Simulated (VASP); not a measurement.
# CdPt (P1) in VASP: single point with PBEsol

Aim: the single point of CdPt with PBEsol.

All numbers are computed with VASP 6.6.1; they aren't measurements. Logs are shortened: lines on timing, memory, paths and dates and some standing lists are left out, and cuts for length are marked.

**1. The cell of the first run**

The typed cell holds 8 atoms: a = 5.858 Å, b = 5.858 Å, c = 3.872 Å, α = 90.00°, β = 90.00°, γ = 90.00°.

**2. Single point, PBEsol**

INCAR reads:

```
  PREC = Accurate
  ENCUT = 520
  EDIFF = 1E-6
  ISMEAR = 0
  SIGMA = 0.05
  LREAL = F
  LASPH = T
  NELM = 80
  ALGO = Fast
  ISIF = 2
  LWAVE = F
  LCHARG = F
  GGA = PS
  NBANDS = 54
```

KPOINTS reads:

```
regular mesh
0
Gamma
  3 3 4
```

POSCAR reads:

```
CdPt
1.0
    5.8576883785      0.0000000000      0.0000000000
    0.0000000000      5.8576883785      0.0000000000
    0.0000000000      0.0000000000      3.8718958841
Cd Pt
4 4
Direct
    0.4979918377      0.0129525497      0.0076450919
    0.5162014099      0.5106968495     -0.0301580940
    1.0098068756     -0.0044457811      0.0003812086
    0.9826391621      0.4681356916     -0.0202376310
    0.2404436544      0.2451818716      0.4884501176
    0.2474691220      0.7548960809      0.5196622172
    0.7594557294      0.2667137442      0.4936692662
    0.7512564199      0.7517605437      0.5123657917
```

Potentials or basis: VASP PAW PBE potentials, release 64 (Cd, Pt).

Run with:

```sh
$ cat potpaw_PBE.64/Cd/POTCAR potpaw_PBE.64/Pt/POTCAR > POTCAR
$ mpirun -np 1 vasp_std > vasp.out
```

OUTCAR:

```text
PREC = Accurate
   ENCUT = 520
   EDIFF = 1E-6
   ISMEAR = 0
   LREAL = F
   LASPH = T
   NELM = 80
   ISIF = 2
   GGA = PS

 ion  position               nearest neighbor table
   1  0.498  0.013  0.008-   5 2.76   6 2.83   7 2.85   5 2.86   3 2.86   8 2.87   8 2.89   6 2.89
                             7 2.92   2 2.92   2 2.95   3 3.00
   2  0.516  0.511  0.970-   8 2.65   7 2.73   4 2.74   6 2.75   7 2.86   8 2.88   5 2.92   1 2.92
                             1 2.95   6 3.01   5 3.01   4 3.14
   3  0.010  0.996  0.000-   6 2.72   5 2.74   4 2.77   5 2.81   8 2.81   6 2.82   1 2.86   8 2.87
                             7 2.88   7 2.92   1 3.00   4 3.09
   4  0.983  0.468  0.980-   7 2.58   7 2.66   2 2.74   5 2.76   3 2.77   5 2.80   8 2.81   6 2.90
                             8 2.97   3 3.09   6 3.10   2 3.14
   5  0.240  0.245  0.488-   3 2.74   1 2.76   4 2.76   4 2.80   3 2.81   7 2.82   1 2.86   6 2.87
                             2 2.92   6 2.99   2 3.01   7 3.04
   6  0.247  0.755  0.520-   3 2.72   2 2.75   3 2.82   1 2.83   5 2.87   1 2.89   4 2.90   8 2.91
                             8 2.95   5 2.99   2 3.01   4 3.10
   7  0.759  0.267  0.494-   4 2.58   4 2.66   2 2.73   5 2.82   8 2.84   1 2.85   2 2.86   3 2.88
                             1 2.92   3 2.92   8 3.02   5 3.04
   8  0.751  0.752  0.512-   2 2.65   4 2.81   3 2.81   7 2.84   1 2.87   3 2.87   2 2.88   1 2.89
                             6 2.91   6 2.95   4 2.97   7 3.02

  LATTYP: Found a simple tetragonal cell.
 ALAT       =     5.8576883785
 C/A-ratio  =     0.6609938313

  Lattice vectors:

 A1 = (   5.8576883785,   0.0000000000,   0.0000000000)
 A2 = (   0.0000000000,   5.8576883785,   0.0000000000)
 A3 = (   0.0000000000,   0.0000000000,   3.8718958841)

Analysis of symmetry for initial positions (statically):
=====================================================================
 Subroutine PRICEL returns:
 Original cell was already a primitive cell.

 Routine SETGRP: Setting up the symmetry group for a
 simple tetragonal supercell.

 Subroutine GETGRP returns: Found  1 space group operations
 (whereof  1 operations were pure point group operations)
 out of a pool of 16 trial point group operations.

The static configuration has the point symmetry C_1 .

Analysis of symmetry for dynamics (positions and initial velocities):
=====================================================================
 Subroutine PRICEL returns:
 Original cell was already a primitive cell.

 Routine SETGRP: Setting up the symmetry group for a
 simple tetragonal supercell.

 Subroutine GETGRP returns: Found  1 space group operations
 (whereof  1 operations were pure point group operations)
 out of a pool of 16 trial point group operations.

The dynamic configuration has the point symmetry C_1 .

 Subroutine INISYM returns: Found  1 space group operations
 (whereof  1 operations are pure point group operations),
 and found     1 'primitive' translations

----------------------------------------------------------------------------------------

                                     Primitive cell

  volume of cell :     132.8545

  direct lattice vectors                    reciprocal lattice vectors
     5.857688378  0.000000000  0.000000000     0.170715807  0.000000000  0.000000000
     0.000000000  5.857688378  0.000000000     0.000000000  0.170715807  0.000000000
     0.000000000  0.000000000  3.871895884     0.000000000  0.000000000  0.258271408

  length of vectors
     5.857688378  5.857688378  3.871895884     0.170715807  0.170715807  0.258271408

  position of ions in fractional coordinates (direct lattice)
     0.497991838  0.012952550  0.007645092
     0.516201410  0.510696850  0.969841906
     0.009806876  0.995554219  0.000381209
     0.982639162  0.468135692  0.979762369
     0.240443654  0.245181872  0.488450118
     0.247469122  0.754896081  0.519662217
     0.759455729  0.266713744  0.493669266
     0.751256420  0.751760544  0.512365792

  ion indices of the primitive-cell ions
   primitive index   ion index
                 1           1
                 2           2
                 3           3
                 4           4
                 5           5
                 6           6
                 7           7
                 8           8

----------------------------------------------------------------------------------------

 KPOINTS: regular mesh

Automatic generation of k-mesh.
 Grid dimensions read from file:
 generate k-points for:    3    3    4

 Generating k-lattice:

  Cartesian coordinates                     Fractional coordinates (reciprocal lattice)
     0.056905269  0.000000000  0.000000000     0.333333333  0.000000000  0.000000000
     0.000000000  0.056905269  0.000000000     0.000000000  0.333333333  0.000000000
     0.000000000  0.000000000  0.064567852     0.000000000  0.000000000  0.250000000

  Length of vectors
     0.056905269  0.056905269  0.064567852

  Shift w.r.t. Gamma in fractional coordinates (k-lattice)
     0.000000000  0.000000000  0.000000000

 Subroutine IBZKPT returns following result:
 ===========================================

 Found     19 irreducible k-points:

 Following reciprocal coordinates:
            Coordinates               Weight
  0.000000  0.000000  0.000000      1.000000
  0.333333  0.000000  0.000000      2.000000
  0.000000  0.333333  0.000000      2.000000
  0.333333  0.333333  0.000000      2.000000
 -0.333333  0.333333  0.000000      2.000000
  0.000000  0.000000  0.250000      2.000000
[... 11 lines left out ...]
  0.333333  0.333333  0.500000      2.000000
 -0.333333  0.333333  0.500000      2.000000
   k-points           NKPTS =     19   k-points in BZ     NKDIM =     19   number of bands    NBANDS=     54
   number of dos      NEDOS =    301   number of ions     NIONS =      8
   total plane-waves  NPLWV =  69120
   dimension x,y,z NGX =    48 NGY =   48 NGZ =   30
   dimension x,y,z NGXF=    96 NGYF=   96 NGZF=   60
   ions per type =               4   4
   NGX,Y,Z   is equivalent  to a cutoff of  13.62, 13.62, 12.88 a.u.
   NGXF,Y,Z  is equivalent  to a cutoff of  27.25, 27.25, 25.76 a.u.
 SYSTEM =  unknown system
   PREC   = accura    normal or accurate (medium, high low for compatibility)
   ISTART =      0    job   : 0-new  1-cont  2-samecut
   ICHARG =      2    charge: 1-file 2-atom 10-const
   ISPIN  =      1    spin polarized calculation?
   LNONCOLLINEAR =      F non collinear calculations
   LSORBIT =      F    spin-orbit coupling
   LASPH  =      T    aspherical Exc in radial PAW
   ENCUT  =  520.0 eV  38.22 Ry    6.18 a.u.  10.89 10.89  7.20*2*pi/ulx,y,z
   NELM   =     80;   NELMIN=  2; NELMDL= -5     # of ELM steps
   EDIFF  = 0.1E-05   stopping-criterion for ELM
   LREAL  =      F    real-space projection
   EDIFFG = 0.1E-04   stopping-criterion for IOM
   NSW    =      0    number of steps for IOM
   IBRION =     -1    ionic relax: 0-MD 1-quasi-New 2-CG
   NFREE  =      0    steps in history (QN), initial steepest desc. (CG)
   ISIF   =      2    stress and relaxation
   ISYM   =      2    0-nonsym 1-usesym 2-fastsym
   POTIM  = 0.5000    time-step for ionic-motion
   TEBEG  =    0.0;   TEEND  =   0.0 temperature during run
   PSTRESS=    0.0 pullay stress
   NELECT =      88.0000    total number of electrons
   NUPDOWN=      -1.0000    fix difference up-down
   EMIN   =  10.00;   EMAX   =-10.00  energy-range for DOS
   EFERMI =   0.00;   METHOD = LEGACY
   ISMEAR =     0;   SIGMA  =   0.05  broadening in eV -4-tet -1-fermi 0-gaus
   EFERMI_NEDOS =   21; number of points for ismear=-14 and -15
   IALGO  =     68    algorithm
   IMIX   =      4    mixing-type and parameters
     AMIX     =   0.40;   BMIX     =  1.00
     AMIX_MAG =   1.60;   BMIX_MAG =  1.00
  volume/ion in A,a.u.               =      16.61       112.07
  Fermi-wavevector in a.u.,A,eV,Ry     =   1.427065  2.696761 27.708449  2.036514
  Thomas-Fermi vector in A             =   2.547274
   LORBIT       =      0    0 simple, 1 ext, 2 COOP (PROOUT), +10 PAW based schemes
   GGA     = PS    functional components
   LHFCALC =     F    Hartree Fock is set to
   AEXX    =    0.0000 exact exchange contribution
   IVDW    =     0    specifies the selected vdW correction
   LEPSILON=     F    determine dielectric tensor
   LRPA    =     F    only Hartree local field effects (RPA)
 non-spin polarized calculation
 RMM-DIIS sequential band-by-band and
 Gauss-broadening in eV      SIGMA  =   0.05
  energy-cutoff  :      520.00
  volume of cell :      132.85
 maximum number of plane-waves:      3598
 NGX is ok and might be reduce to    48
   NGX = 21   NGY = 21   NGZ = 15

 number of electron      88.0000003 magnetization

 Free energy of the ion-electron system (eV)
  ---------------------------------------------------
  ext. energy  EPLUGINS =         0.00000000
  ---------------------------------------------------
  free energy    TOTEN  =       -34.62097274 eV

  energy without entropy =      -34.61465839  energy(sigma->0) =      -34.61781556

 E-fermi :   6.8370     XC(G=0): -12.8338

 val. band max:        6.8338442085   @ k =   0.0000   0.0000   0.2500
 cond. band min:       6.8489577932   @ k =   0.0000   0.0000   0.0000
 fundamental gap:      0.0151135847
 Fermi energy:         6.8369557562

 k-point     1 :       0.0000    0.0000    0.0000
  band No.  band energies     occupation
      1      -3.1021      2.00000
      2      -3.0144      2.00000
      3      -2.8808      2.00000
      4      -2.6350      2.00000
      5      -2.5411      2.00000
      6      -2.5195      2.00000
[... 46 lines left out ...]
     53      15.2452      0.00000
     54      15.4769      0.00000

 k-point     2 :       0.3333    0.0000    0.0000
  band No.  band energies     occupation
      1      -2.8192      2.00000
      2      -2.7701      2.00000
      3      -2.5494      2.00000
      4      -2.4995      2.00000
      5      -2.4582      2.00000
      6      -2.4329      2.00000
[... 46 lines left out ...]
     53      14.5461      0.00000
     54      14.6746      0.00000

 k-point     3 :       0.0000    0.3333    0.0000
  band No.  band energies     occupation
      1      -2.8297      2.00000
      2      -2.7724      2.00000
      3      -2.5490      2.00000
      4      -2.4800      2.00000
      5      -2.4572      2.00000
      6      -2.4290      2.00000
[... 46 lines left out ...]
     53      14.6361      0.00000
     54      14.7386      0.00000
[... 799 lines left out ...]
 k-point    18 :       0.3333    0.3333    0.5000
  band No.  band energies     occupation
      1      -2.5619      2.00000
      2      -2.5238      2.00000
      3      -2.4897      2.00000
      4      -2.3973      2.00000
      5      -2.2778      2.00000
      6      -2.2429      2.00000
[... 46 lines left out ...]
     53      12.8732      0.00000
     54      13.9378      0.00000

 k-point    19 :      -0.3333    0.3333    0.5000
  band No.  band energies     occupation
      1      -2.5705      2.00000
      2      -2.5224      2.00000
      3      -2.4795      2.00000
      4      -2.3398      2.00000
      5      -2.3129      2.00000
      6      -2.2740      2.00000
[... 46 lines left out ...]
     53      12.9700      0.00000
     54      13.8481      0.00000

------------------------ aborting loop because EDIFF is reached ----------------------------------------

  FORCE on cell =-STRESS in cart. coord.  units (eV):
  Direction    XX          YY          ZZ          XY          YZ          ZX
  --------------------------------------------------------------------------------------
  -------------------------------------------------------------------------------------
  Total        3.5090865      2.8412403      3.7930332     -0.0068938      0.4792975     -0.1168337
  in kB       42.3183233     34.2643385     45.7426188     -0.0831364      5.7801554     -1.4089722
  external PRESSURE =      40.7750935 kB  Pullay stress =       0.0000000 kB

 VOLUME and BASIS-vectors are now :
 -----------------------------------------------------------------------------
  energy-cutoff  :      520.00
  volume of cell :      132.85
      direct lattice vectors                 reciprocal lattice vectors
     5.857688378  0.000000000  0.000000000     0.170715807  0.000000000  0.000000000
     0.000000000  5.857688378  0.000000000     0.000000000  0.170715807  0.000000000
     0.000000000  0.000000000  3.871895884     0.000000000  0.000000000  0.258271408

 POSITION                                       TOTAL-FORCE (eV/Angst)
 -----------------------------------------------------------------------------------
      2.91708      0.07587      0.02960         0.452325     -0.211328     -0.091888
      3.02375      2.99150      3.75513        -1.512016     -0.185961      1.117018
      0.05745      5.83165      0.00148        -0.667977     -0.689449      0.168286
      5.75599      2.74219      3.79354         1.757998      1.872984      0.814007
      1.40844      1.43620      1.89123         0.842645      0.614002      0.138655
      1.44960      4.42195      2.01208         0.036706     -0.589457     -0.763277
      4.44866      1.56233      1.91144        -1.189410     -1.567625     -0.568024
      4.40063      4.40358      1.98383         0.279730      0.756834     -0.814778
 -----------------------------------------------------------------------------------
    total drift:                                0.000008      0.000254     -0.000083

  FREE ENERGIE OF THE ION-ELECTRON SYSTEM (eV)
  ---------------------------------------------------
  free  energy   TOTEN  =       -34.6209727388 eV

  energy  without entropy=      -34.6146583896  energy(sigma->0) =      -34.61781556
```

It took 88 s on 1 thread of AMD EPYC 9R45 (Zen 5), shared host; peak memory 0.27 GiB.

Results:

```yaml
Free_energy: -34.6210 eV
Pressure: 4.1 GPa
Largest_force: 2.695 eV/Å
Band_gap_on_the_k_mesh: zero (bands 44 and 45 overlap by 1.09 eV)
```

Forces on the atoms (eV/Å):
```
Cd   0.452 -0.211 -0.092
Cd  -1.512 -0.186  1.117
Cd  -0.668 -0.689  0.168
Cd   1.758  1.873  0.814
Pt   0.843  0.614  0.139
Pt   0.037 -0.589 -0.763
Pt  -1.189 -1.568 -0.568
Pt   0.280  0.757 -0.815
```

Stress tensor (GPa, compression positive):
```
 4.23 -0.01 -0.14
-0.01  3.43  0.58
-0.14  0.58  4.57
```

Caveat: the k points lie up to 0.41 Å⁻¹ apart, too coarse for converged energies and pressures of a metal; the atoms stand as in a frame of molecular dynamics; the PAW data sets were made with another functional, which shifts forces and pressure a little; spin-orbit coupling is left out, which moves the levels of the heavy elements.
